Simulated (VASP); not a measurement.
# Ta7Mo8N8 (a cell with a defect) in VASP: single point with PBE

Aim: the single point of Ta7Mo8N8 (a cell with a defect) with PBE.

All numbers are computed with VASP 6.6.1; they aren't measurements. Logs are shortened: lines on timing, memory, paths and dates and some standing lists are left out, and cuts for length are marked.

### 1 The cell of the first run

The cell holds a defect, 23 atoms: a = 6.233 Å, b = 6.233 Å, c = 7.889 Å, α = 90.00°, β = 90.00°, γ = 90.00°.

### 2 Single point, PBE

INCAR reads:

```
ALGO = Normal
EDIFF = 1E-6
ENCUT = 520
GGA = PE
GGA_COMPAT = False
ISIF = 2
ISMEAR = -1
LASPH = True
LCHARG = False
LREAL = False
LWAVE = False
NBANDS = 132
NELM = 120
PREC = Accurate
SIGMA = 0.1
```

KPOINTS reads:

```
k-points
0
Gamma
  2 2 2
```

POSCAR reads:

```
Ta7Mo8N8
1.0
    6.2325040000      0.0000000000      0.0000000000
    0.0000000000      6.2325040000      0.0000000000
    0.0000000000      0.0000000000      7.8892450000
Mo Ta N
8 7 8
Direct
    0.0073227390      0.2525543505      0.9064574620
    0.2442056997     -0.0033596449      0.0818519389
    0.0013789000      0.7538127533      0.9084864268
    0.2483887696      0.4936181349      0.0940425858
    0.5042947425      0.2567297189      0.9186426585
    0.7411826771      0.0008248691      0.0940438534
    0.5001192137      0.7597573945      0.9064563212
    0.7471265161      0.4995594066      0.0920126070
   -0.0289618747      0.2502093861      0.3342432641
   -0.0189671760      0.7334722930      0.3362395261
    0.2507346967      0.5299037113      0.6662560232
    0.3742720422      0.1266693130      0.5002449537
    0.7774756342      0.0031703149      0.6662593189
    0.4977745702      0.7234660419      0.3342395882
    0.7674655323      0.5199041990      0.6642658455
    0.0248689772      0.2550579992      0.6241958514
    0.2094100541     -0.0381546486      0.3358866406
    0.0081139138      0.7605456812      0.6218838431
    0.2458913785      0.4760648369      0.3763050837
    0.5390955224      0.2915301779      0.6646046612
    0.7236234425     -0.0016697944      0.3763079991
    0.5026196534      0.7773098902      0.6241926826
    0.7403943904      0.4928261578      0.3786139231
```

Potentials or basis: VASP PAW PBE potentials, release 64 (Mo_sv, Ta_pv, N).

The run is started by

```sh
$ cat potpaw_PBE.64/Mo_sv/POTCAR potpaw_PBE.64/Ta_pv/POTCAR potpaw_PBE.64/N/POTCAR > POTCAR
$ mpirun -np 1 vasp_std > vasp.out
```

OUTCAR:

```text
EDIFF = 1E-6
   ENCUT = 520
   GGA = PE
   ISIF = 2
   ISMEAR = -1
   LASPH = True
   LREAL = False
   NELM = 120
   PREC = Accurate

 ion  position               nearest neighbor table
   1  0.007  0.253  0.906-  16 2.23   2 2.58   4 2.59   8 2.67   6 2.72  13 2.84  15 2.94  11 2.98
                             5 3.10   3 3.11   3 3.12   5 3.14   9 3.38
   2  0.244  0.997  0.082-  17 2.03   3 2.54   1 2.58   7 2.58   5 2.63   9 3.06  14 3.06  10 3.07
                             6 3.10   4 3.10   4 3.14   6 3.14  12 3.49
   3  0.001  0.754  0.908-  18 2.26   2 2.54   8 2.67   4 2.67   6 2.67  15 2.82  13 2.83  11 2.83
                             7 3.11   1 3.11   1 3.12   7 3.12  10 3.38
   4  0.248  0.494  0.094-  19 2.23   5 2.58   1 2.59   3 2.67   7 2.72  14 2.84  10 2.94   9 2.98
                             2 3.10   8 3.11   8 3.12   2 3.14  11 3.38
   5  0.504  0.257  0.919-  20 2.03   8 2.54   6 2.58   4 2.58   2 2.63  11 3.06  13 3.06  15 3.07
                             1 3.10   7 3.10   7 3.14   1 3.14  12 3.49
   6  0.741  0.001  0.094-  21 2.23   5 2.58   7 2.59   3 2.67   1 2.72   9 2.84  10 2.94  14 2.98
                             2 3.10   8 3.11   8 3.12   2 3.14  13 3.38
   7  0.500  0.760  0.906-  22 2.23   2 2.58   6 2.59   8 2.67   4 2.72  11 2.84  15 2.94  13 2.98
                             5 3.10   3 3.11   3 3.12   5 3.14  14 3.38
   8  0.747  0.500  0.092-  23 2.26   5 2.54   3 2.67   1 2.67   7 2.67  10 2.82  14 2.83   9 2.83
                             6 3.11   4 3.11   4 3.12   6 3.12  15 3.38
   9  0.971  0.250  0.334-  23 2.12  21 2.23  19 2.24  16 2.31  17 2.33   8 2.83   6 2.84  12 2.94
                             4 2.98  10 3.01   2 3.06  10 3.22  13 3.27  15 3.35   1 3.38  11 3.60
  10  0.981  0.733  0.336-  17 2.01  23 2.15  18 2.27  19 2.32  21 2.32   8 2.82   6 2.94   4 2.94
                            14 3.01   9 3.01   2 3.07  15 3.20   9 3.22  14 3.22  13 3.35  11 3.35
  11  0.251  0.530  0.666-  18 2.12  22 2.23  16 2.24  19 2.31  20 2.33   3 2.83   7 2.84  12 2.94
                             1 2.98  15 3.01   5 3.06  15 3.22  14 3.27  10 3.35   4 3.38   9 3.60
  12  0.374  0.127  0.500-  17 1.95  20 1.95  21 2.52  22 2.52  19 2.52  16 2.52  14 2.94  13 2.94
                             9 2.94  11 2.94   2 3.49   5 3.49
  13  0.777  0.003  0.666-  18 2.12  16 2.23  22 2.24  21 2.31  20 2.33   3 2.83   1 2.84  12 2.94
                             7 2.98  15 3.01   5 3.06  15 3.22   9 3.27  10 3.35   6 3.38  14 3.60
  14  0.498  0.723  0.334-  23 2.12  19 2.23  21 2.24  22 2.31  17 2.33   8 2.83   4 2.84  12 2.94
                             6 2.98  10 3.01   2 3.06  10 3.22  11 3.27  15 3.35   7 3.38  13 3.60
  15  0.767  0.520  0.664-  20 2.01  18 2.15  23 2.27  16 2.32  22 2.32   3 2.82   7 2.94   1 2.94
                            13 3.01  11 3.01   5 3.07  10 3.20  11 3.22  13 3.22  14 3.35   9 3.35
  16  0.025  0.255  0.624-  13 2.23   1 2.23  11 2.24   9 2.31  15 2.32  12 2.52
  17  0.209  0.962  0.336-  12 1.95  10 2.01   2 2.03   9 2.33  14 2.33
  18  0.008  0.761  0.622-  11 2.12  13 2.12  15 2.15   3 2.26  10 2.27
  19  0.246  0.476  0.376-  14 2.23   4 2.23   9 2.24  11 2.31  10 2.32  12 2.52
  20  0.539  0.292  0.665-  12 1.95  15 2.01   5 2.03  11 2.33  13 2.33
  21  0.724  0.998  0.376-   9 2.23   6 2.23  14 2.24  13 2.31  10 2.32  12 2.52
  22  0.503  0.777  0.624-  11 2.23   7 2.23  13 2.24  14 2.31  15 2.32  12 2.52
  23  0.740  0.493  0.379-   9 2.12  14 2.12  10 2.15   8 2.26  15 2.27

  LATTYP: Found a simple tetragonal cell.
 ALAT       =     6.2325040000
 C/A-ratio  =     1.2658226934

  Lattice vectors:

 A1 = (   6.2325040000,   0.0000000000,   0.0000000000)
 A2 = (   0.0000000000,   6.2325040000,   0.0000000000)
 A3 = (   0.0000000000,   0.0000000000,   7.8892450000)

Analysis of symmetry for initial positions (statically):
=====================================================================
 Subroutine PRICEL returns:
 Original cell was already a primitive cell.

 Routine SETGRP: Setting up the symmetry group for a
 simple tetragonal supercell.

 Subroutine GETGRP returns: Found  1 space group operations
 (whereof  1 operations were pure point group operations)
 out of a pool of 16 trial point group operations.

The static configuration has the point symmetry C_1 .

Analysis of symmetry for dynamics (positions and initial velocities):
=====================================================================
 Subroutine PRICEL returns:
 Original cell was already a primitive cell.

 Routine SETGRP: Setting up the symmetry group for a
 simple tetragonal supercell.

 Subroutine GETGRP returns: Found  1 space group operations
 (whereof  1 operations were pure point group operations)
 out of a pool of 16 trial point group operations.

The dynamic configuration has the point symmetry C_1 .

 Subroutine INISYM returns: Found  1 space group operations
 (whereof  1 operations are pure point group operations),
 and found     1 'primitive' translations

[... 80 lines left out ...]
  Length of vectors
     0.080224577  0.080224577  0.063377421

  Shift w.r.t. Gamma in fractional coordinates (k-lattice)
     0.000000000  0.000000000  0.000000000

 Subroutine IBZKPT returns following result:
 ===========================================

 Found      8 irreducible k-points:

 Following reciprocal coordinates:
            Coordinates               Weight
  0.000000  0.000000  0.000000      1.000000
  0.500000  0.000000  0.000000      1.000000
  0.000000  0.500000  0.000000      1.000000
  0.500000  0.500000  0.000000      1.000000
  0.000000  0.000000  0.500000      1.000000
  0.500000  0.000000  0.500000      1.000000
  0.000000  0.500000  0.500000      1.000000
  0.500000  0.500000  0.500000      1.000000
   k-points           NKPTS =      8   k-points in BZ     NKDIM =      8   number of bands    NBANDS=    132
   number of dos      NEDOS =    301   number of ions     NIONS =     23
   total plane-waves  NPLWV = 138240
   dimension x,y,z NGX =    48 NGY =   48 NGZ =   60
   dimension x,y,z NGXF=    96 NGYF=   96 NGZF=  120
   ions per type =               8   7   8
   NGX,Y,Z   is equivalent  to a cutoff of  12.80, 12.80, 12.64 a.u.
   NGXF,Y,Z  is equivalent  to a cutoff of  25.61, 25.61, 25.29 a.u.
 SYSTEM =  unknown system
   PREC   = accura    normal or accurate (medium, high low for compatibility)
   ISTART =      0    job   : 0-new  1-cont  2-samecut
   ICHARG =      2    charge: 1-file 2-atom 10-const
   ISPIN  =      1    spin polarized calculation?
   LNONCOLLINEAR =      F non collinear calculations
   LSORBIT =      F    spin-orbit coupling
   LASPH  =      T    aspherical Exc in radial PAW
   ENCUT  =  520.0 eV  38.22 Ry    6.18 a.u.  11.59 11.59 14.67*2*pi/ulx,y,z
   NELM   =    120;   NELMIN=  2; NELMDL= -5     # of ELM steps
   EDIFF  = 0.1E-05   stopping-criterion for ELM
   LREAL  =      F    real-space projection
   EDIFFG = 0.1E-04   stopping-criterion for IOM
   NSW    =      0    number of steps for IOM
   IBRION =     -1    ionic relax: 0-MD 1-quasi-New 2-CG
   NFREE  =      0    steps in history (QN), initial steepest desc. (CG)
   ISIF   =      2    stress and relaxation
   ISYM   =      2    0-nonsym 1-usesym 2-fastsym
   POTIM  = 0.5000    time-step for ionic-motion
   TEBEG  =    0.0;   TEEND  =   0.0 temperature during run
   PSTRESS=    0.0 pullay stress
   NELECT =     229.0000    total number of electrons
   NUPDOWN=      -1.0000    fix difference up-down
   EMIN   =  10.00;   EMAX   =-10.00  energy-range for DOS
   EFERMI =   0.00;   METHOD = LEGACY
   ISMEAR =    -1;   SIGMA  =   0.10  broadening in eV -4-tet -1-fermi 0-gaus
   EFERMI_NEDOS =   21; number of points for ismear=-14 and -15
   IALGO  =     38    algorithm
   IMIX   =      4    mixing-type and parameters
     AMIX     =   0.40;   BMIX     =  1.00
     AMIX_MAG =   1.60;   BMIX_MAG =  1.00
  volume/ion in A,a.u.               =      13.32        89.91
  Fermi-wavevector in a.u.,A,eV,Ry     =   1.485593  2.807363 30.027869  2.206986
  Thomas-Fermi vector in A             =   2.598985
   LORBIT       =      0    0 simple, 1 ext, 2 COOP (PROOUT), +10 PAW based schemes
   GGA     = PE    functional components
   LHFCALC =     F    Hartree Fock is set to
   AEXX    =    0.0000 exact exchange contribution
   IVDW    =     0    specifies the selected vdW correction
   LEPSILON=     F    determine dielectric tensor
   LRPA    =     F    only Hartree local field effects (RPA)
 non-spin polarized calculation
  energy-cutoff  :      520.00
  volume of cell :      306.45
 maximum number of plane-waves:      8272
 NGX is ok and might be reduce to    48
   NGX = 23   NGY = 23   NGZ = 29

 number of electron     229.0000000 magnetization

 Free energy of the ion-electron system (eV)
  ---------------------------------------------------
  ext. energy  EPLUGINS =         0.00000000
  ---------------------------------------------------
  free energy    TOTEN  =      -247.50023992 eV

  energy without entropy =     -247.21268181  energy(sigma->0) =     -247.35646086

 E-fermi :   9.1264     XC(G=0): -12.7981

 val. band max:        9.1218156252   @ k =   0.5000   0.5000   0.5000
 cond. band min:       9.1438052807   @ k =   0.5000   0.0000   0.0000
 fundamental gap:      0.0219896555
 Fermi energy:         9.1263625321

 k-point     1 :       0.0000    0.0000    0.0000
  band No.  band energies     occupation
      1     -51.7975      2.00000
      2     -51.6506      2.00000
      3     -51.6082      2.00000
      4     -51.6071      2.00000
      5     -51.5706      2.00000
      6     -51.5442      2.00000
[... 1021 lines left out ...]
    125      10.7425      0.00000
    126      10.8009      0.00000
 [bands above 126 left out]

------------------------ aborting loop because EDIFF is reached ----------------------------------------

  FORCE on cell =-STRESS in cart. coord.  units (eV):
  Direction    XX          YY          ZZ          XY          YZ          ZX
  --------------------------------------------------------------------------------------
  -------------------------------------------------------------------------------------
  Total       -1.7925014     -1.7926223     -9.6137350     15.0806147      5.6114939      5.6118202
  in kB       -9.3715085     -9.3721407    -50.2622763     78.8440732     29.3378645     29.3395708
  external PRESSURE =     -23.0019751 kB  Pullay stress =       0.0000000 kB

 VOLUME and BASIS-vectors are now :
 -----------------------------------------------------------------------------
  energy-cutoff  :      520.00
  volume of cell :      306.45
      direct lattice vectors                 reciprocal lattice vectors
     6.232504000  0.000000000  0.000000000     0.160449155  0.000000000  0.000000000
     0.000000000  6.232504000  0.000000000     0.000000000  0.160449155  0.000000000
     0.000000000  0.000000000  7.889245000     0.000000000  0.000000000  0.126754842

 POSITION                                       TOTAL-FORCE (eV/Angst)
 -----------------------------------------------------------------------------------
      0.04564      1.57405      7.15126         0.004590      0.011537     -0.017805
      1.52201      6.21156      0.64575        -0.015087     -0.015108      0.012625
      0.00859      4.69814      7.16727         0.022249      0.022146     -0.018730
      1.54808      3.07648      0.74192        -0.011627     -0.004792      0.017542
      3.14302      1.60007      7.24740         0.015453      0.015455     -0.012692
      4.61942      0.00514      0.74194        -0.004775     -0.011509      0.017529
[... 15 lines left out ...]
      3.13258      4.84459      4.92441         0.006485      0.031799      0.013347
      4.61451      3.07154      2.98698        -0.004622     -0.004757      0.027554
 -----------------------------------------------------------------------------------
    total drift:                               -0.000028     -0.000096      0.000382

  FREE ENERGIE OF THE ION-ELECTRON SYSTEM (eV)
  ---------------------------------------------------
  free  energy   TOTEN  =      -247.5002399173 eV

  energy  without entropy=     -247.2126818117  energy(sigma->0) =     -247.35646086
```

Run time: 9.1 min. Hardware: 1 thread of Oxide Virtual Turin-like, shared host; peak memory 0.47 GiB.

What came out:

| Property | Result |
| --- | --- |
| Free energy | -247.5002 eV |
| Pressure | -2.3 GPa |
| Largest force | 0.060 eV/Å |
| Band gap on the k mesh | zero (an odd number of electrons rules out a gap without spin polarisation) |

Forces in eV/Å, atoms in the order of the input:
```
Mo   0.005  0.012 -0.018
Mo  -0.015 -0.015  0.013
Mo   0.022  0.022 -0.019
Mo  -0.012 -0.005  0.018
Mo   0.015  0.015 -0.013
Mo  -0.005 -0.012  0.018
Mo   0.011  0.005 -0.018
Mo  -0.022 -0.022  0.018
Ta   0.012 -0.007 -0.019
Ta  -0.013 -0.013  0.018
Ta   0.007 -0.012  0.019
Ta   0.001 -0.001  0.000
Ta  -0.012  0.007  0.019
Ta  -0.007  0.011 -0.019
Ta   0.014  0.014 -0.018
N    0.031  0.007  0.013
N    0.040  0.040 -0.017
N    0.005  0.005 -0.027
N   -0.007 -0.031 -0.013
N   -0.040 -0.040  0.018
N   -0.032 -0.007 -0.013
N    0.006  0.032  0.013
N   -0.005 -0.005  0.028
```

Stress tensor (GPa, compression positive):
```
-0.94  7.88  2.93
 7.88 -0.94  2.93
 2.93  2.93 -5.03
```

Levels at points of the mesh, in eV from the Fermi level:
```
           k point  band 111  band 112  band 113  band 114  band 115  band 116  band 117  band 118
(0.00, 0.00, 0.00)     -0.38     -0.34     -0.30      0.13      0.17      0.51      0.53      0.61
(0.50, 0.00, 0.00)     -0.84     -0.72     -0.58     -0.51     -0.41     -0.22      0.02      0.24
(0.00, 0.50, 0.00)     -0.84     -0.72     -0.58     -0.51     -0.41     -0.22      0.02      0.24
(0.50, 0.50, 0.00)     -0.85     -0.85     -0.55     -0.42     -0.01      0.12      0.50      0.88
(0.00, 0.00, 0.50)     -0.50     -0.11     -0.11      0.20      0.25      0.26      0.58      0.73
(0.50, 0.00, 0.50)     -0.80     -0.73     -0.52     -0.50      0.12      0.20      0.23      0.45
(0.00, 0.50, 0.50)     -0.80     -0.73     -0.52     -0.50      0.12      0.20      0.23      0.45
(0.50, 0.50, 0.50)     -1.14     -0.74     -0.49      0.00      0.66      0.66      0.66      0.86
```

Caveat: the k points lie up to 0.50 Å⁻¹ apart, too coarse for converged energies and pressures of a metal; spin-orbit coupling is left out, which moves the levels of the heavy elements.

The gap in the log of VASP goes by the Fermi energy; the results here count the filled bands.